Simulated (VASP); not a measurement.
# TiAg (P4mm) in VASP: a series of runs, part 2 of 2

VASP 6.6.1. Earlier steps stand in the parts before.

### Step 3. Single point, PBEsol (atom 2 (Ag) moved by (-0.450, -0.225) A along y and z)

The input, INCAR:

```
  ALGO = Normal
  EDIFF = 1E-6
  ENCUT = 520
  GGA = PS
  ISIF = 2
  ISMEAR = 0
  LASPH = T
  LCHARG = T
  LELF = T
  LREAL = F
  LVHAR = T
  LWAVE = F
  NBANDS = 18
  NELM = 100
  PREC = Accurate
  SIGMA = 0.15
```

The input, KPOINTS:

```
k-points
0
Gamma
  16 16 12
```

The input, POSCAR:

```
TiAg
1.0
    2.9020000000      0.0000000000      0.0000000000
    0.0000000000      2.9020000000      0.0000000000
    0.0000000000      0.0000000000      4.0770000000
Ti Ag
1 1
Direct
    0.5000000000      0.5000000000      0.5000000000
    0.0000000000     -0.1550654721     -0.0551876380
```

Potentials or basis: VASP PAW PBE potentials, release 64 (Ti_sv, Ag).

Run with:

```
cat potpaw_PBE.64/Ti_sv/POTCAR potpaw_PBE.64/Ag/POTCAR > POTCAR
mpirun -np 1 vasp_std > vasp.out
```

OUTCAR:

```text
EDIFF = 1E-6
   ENCUT = 520
   GGA = PS
   ISIF = 2
   ISMEAR = 0
   LASPH = T
   LREAL = F
   NELM = 100
   PREC = Accurate

 ion  position               nearest neighbor table
   1  0.500  0.500  0.500-   2 2.53   2 2.53   2 2.87   2 2.87   2 3.00   2 3.00
   2  0.000  0.845  0.945-   1 2.53   1 2.53   1 2.87   1 2.87   1 3.00   1 3.00

  LATTYP: Found a simple tetragonal cell.
 ALAT       =     2.9020000000
 C/A-ratio  =     1.4048931771

  Lattice vectors:

[... 692 lines left out ...]

------------------------ aborting loop because EDIFF is reached ----------------------------------------

  FORCE on cell =-STRESS in cart. coord.  units (eV):
  Direction    XX          YY          ZZ          XY          YZ          ZX
  --------------------------------------------------------------------------------------
  -------------------------------------------------------------------------------------
  Total        0.3476390     -0.6210259      1.3007055      0.0000000      1.2382155      0.0000000
  in kB       16.2219692    -28.9790895     60.6951543      0.0000000     57.7791668      0.0000000
  external PRESSURE =      15.9793446 kB  Pullay stress =       0.0000000 kB

 VOLUME and BASIS-vectors are now :
 -----------------------------------------------------------------------------
  energy-cutoff  :      520.00
  volume of cell :       34.33
      direct lattice vectors                 reciprocal lattice vectors
     2.902000000  0.000000000  0.000000000     0.344589938  0.000000000  0.000000000
     0.000000000  2.902000000  0.000000000     0.000000000  0.344589938  0.000000000
     0.000000000  0.000000000  4.077000000     0.000000000  0.000000000  0.245278391

 POSITION                                       TOTAL-FORCE (eV/Angst)
 -----------------------------------------------------------------------------------
      1.45100      1.45100      2.03850         0.000000     -1.553589     -1.578588
      0.00000      2.45200      3.85200         0.000000      1.553589      1.578588
 -----------------------------------------------------------------------------------
    total drift:                                0.000000     -0.000190      0.000515

  FREE ENERGIE OF THE ION-ELECTRON SYSTEM (eV)
  ---------------------------------------------------
  free  energy   TOTEN  =       -11.0267826921 eV

  energy  without entropy=      -10.9931562076  energy(sigma->0) =      -11.00996945
```

OSZICAR:

```text
N       E                     dE             d eps       ncg     rms          rms(c)
DAV:   1     0.194839293287E+03    0.19484E+03   -0.11556E+04 31760   0.140E+03
DAV:   2     0.134894369199E+01   -0.19349E+03   -0.18903E+03 32502   0.373E+02
DAV:   3    -0.123841352268E+02   -0.13733E+02   -0.13577E+02 51764   0.873E+01
DAV:   4    -0.128606564081E+02   -0.47652E+00   -0.47309E+00 36152   0.144E+01
DAV:   5    -0.128741397204E+02   -0.13483E-01   -0.13480E-01 37268   0.223E+00    0.109E+01
DAV:   6    -0.110955357303E+02    0.17786E+01   -0.63840E+00 33546   0.252E+01    0.350E+00
DAV:   7    -0.110442450951E+02    0.51291E-01   -0.30426E-01 34612   0.494E+00    0.254E+00
DAV:   8    -0.110318456419E+02    0.12399E-01   -0.11222E-01 35132   0.295E+00    0.117E+00
DAV:   9    -0.110266029752E+02    0.52427E-02   -0.33605E-02 35086   0.193E+00    0.147E-01
DAV:  10    -0.110267547186E+02   -0.15174E-03   -0.16497E-03 43342   0.355E-01    0.749E-02
DAV:  11    -0.110267787103E+02   -0.23992E-04   -0.26069E-04 35574   0.139E-01    0.254E-02
DAV:  12    -0.110267830070E+02   -0.42967E-05   -0.21462E-05 37548   0.469E-02    0.112E-02
DAV:  13    -0.110267826921E+02    0.31485E-06   -0.33801E-06 30168   0.185E-02
   1 F= -.11026783E+02 E0= -.11009969E+02  d E =-.336265E-01
```

Wall time 5.4 min (1 thread of Intel Xeon Platinum 8259CL at 2.50GHz (Skylake/Cascade Lake), shared host); peak memory 0.62 GiB.

What came out:

```
Free energy            : -11.0268 eV
Pressure               : 1.6 GPa
Largest force          : 2.215 eV/Å
Band gap on the k mesh : none (metal or under the smearing width)
```

Forces in eV/Å, atoms in the order of the input:
```
Ti   0.000 -1.554 -1.579
Ag   0.000  1.554  1.579
```

Stress tensor (GPa, compression positive):
```
 1.62  0.00  0.00
 0.00 -2.90  5.78
 0.00  5.78  6.07
```

Levels at points of the mesh, in eV from the Fermi level:
```tsv
k point	band 8	band 9	band 10	band 11	band 12	band 13	band 14	band 15	band 16	band 17
(0.00, 0.00, 0.00)	-4.95	-4.66	-4.12	-0.79	-0.30	1.88	2.28	2.35	2.71	8.42
(0.50, 0.00, 0.00)	-4.96	-4.63	-2.85	-0.90	-0.60	-0.16	1.57	2.18	4.11	8.62
(0.00, 0.50, 0.00)	-4.93	-4.69	-2.76	-0.88	-0.69	-0.10	1.42	2.20	4.22	7.69
(0.50, 0.50, 0.00)	-5.48	-3.47	-1.09	0.72	1.02	1.30	2.24	2.98	3.51	7.30
(0.00, 0.00, 0.50)	-4.81	-4.50	-4.14	-4.03	-0.60	0.90	1.59	1.92	2.74	12.52
(0.50, 0.00, 0.50)	-4.90	-4.55	-1.61	-0.66	-0.23	0.07	1.56	1.97	2.28	5.48
(0.00, 0.50, 0.50)	-4.84	-4.74	-1.62	-0.70	-0.10	0.57	1.76	2.17	2.29	5.12
(0.50, 0.50, 0.50)	-4.73	-3.47	-1.75	-0.86	-0.86	1.90	3.51	5.14	5.64	6.42
```

Caveat: the PAW data sets were made with another functional, which shifts forces and pressure a little.

### Step 4. Single point, PBEsol (atom 2 (Ag) moved by (-0.225, +0.000) A along y and z)

The input, INCAR:

```
SYSTEM = TiAg
PREC     = Accurate       ! precision mode
ENCUT    = 520            ! plane-wave cutoff, eV
EDIFF    = 1E-6           ! SCF threshold, eV
ISMEAR   = 0              ! smearing method
SIGMA    = 0.15           ! smearing width, eV
LREAL    = .False.        ! projectors in reciprocal space
LASPH    = .True.         ! aspherical terms in the spheres
NELM     = 100            ! most SCF steps
ALGO     = Normal         ! electronic algorithm
ISIF     = 2              ! what is computed and relaxed
LWAVE    = .False.        ! write WAVECAR
LCHARG   = .True.         ! write CHGCAR
GGA      = PS             ! functional
LELF     = .True.         ! ELF
LVHAR    = .True.       
NBANDS   = 18             ! bands
```

The input, KPOINTS:

```
Automatic mesh
0
Gamma
  16 16 12
  0 0 0
```

Edit POSCAR of step 3 so:

```diff
@@ -9,2 +9,2 @@
     0.5000000000      0.5000000000      0.5000000000
-    0.0000000000     -0.1550654721     -0.0551876380
+    0.0000000000     -0.0775327360      0.0000000000
```

Run with:

```
cat potpaw_PBE.64/Ti_sv/POTCAR potpaw_PBE.64/Ag/POTCAR > POTCAR
mpirun -np 1 vasp_std > vasp.out
```

It took 2.8 min on 1 thread of Intel Xeon Platinum 8259CL at 2.50GHz (Skylake/Cascade Lake), shared host; peak memory 0.45 GiB.

Results (log left out):

```yaml
Free_energy: -11.4303 eV
Pressure: -4.5 GPa
Largest_force: 0.684 eV/Å
Band_gap_on_the_k_mesh: none (metal or under the smearing width)
```

Forces in eV/Å, atoms in the order of the input:
```
Ti   0.000 -0.684  0.000
Ag   0.000  0.684  0.000
```

Stress tensor (GPa, compression positive):
```
-5.45  0.00  0.00
 0.00 -6.19  0.00
 0.00  0.00 -1.76
```

Levels at points of the mesh, in eV from the Fermi level:
| k point | band 10 | band 11 | band 12 | band 13 | band 14 | band 15 |
| --- | --- | --- | --- | --- | --- | --- |
| (0.00, 0.00, 0.00) | -3.92 | -0.58 | -0.15 | 1.93 | 2.19 | 2.24 |
| (0.50, 0.00, 0.00) | -2.84 | -0.82 | -0.68 | -0.29 | 1.45 | 2.08 |
| (0.00, 0.50, 0.00) | -2.82 | -0.82 | -0.69 | -0.30 | 1.40 | 2.07 |
| (0.50, 0.50, 0.00) | -0.84 | 1.32 | 1.33 | 1.37 | 1.94 | 2.40 |
| (0.00, 0.00, 0.50) | -4.07 | -3.91 | -0.74 | 0.79 | 1.60 | 1.70 |
| (0.50, 0.00, 0.50) | -1.40 | -0.43 | -0.29 | 0.07 | 1.73 | 2.20 |
| (0.00, 0.50, 0.50) | -1.42 | -0.41 | -0.32 | 0.25 | 1.79 | 2.24 |
| (0.50, 0.50, 0.50) | -1.88 | -1.00 | -0.99 | 1.82 | 3.55 | 5.91 |

Caveat: the PAW data sets were made with another functional, which shifts forces and pressure a little.

### Step 5. The runs side by side

```csv
cell,gap on the mesh (eV),pressure (GPa),largest force (eV/Å)
"atom 2 (Ag) moved by (+0.000, -0.450) A along y and z",none,4.5,2.53
"atom 2 (Ag) moved by (-0.450, -0.225) A along y and z",none,1.6,2.21
"atom 2 (Ag) moved by (-0.225, +0.000) A along y and z",none,-4.5,0.68
```

Alike in all rows: task single point; level PBEsol; potentials or basis VASP PAW PBE potentials, release 64 (Ti_sv, Ag); no spin polarisation; k mesh 16 × 16 × 12; cutoff (eV) 520; smearing gaussian 0.15 eV.

Caveats: the PAW data sets were made with another functional, which shifts forces and pressure a little.

Total energies depend on the potentials used, so only differences within one code and one set of settings carry meaning.
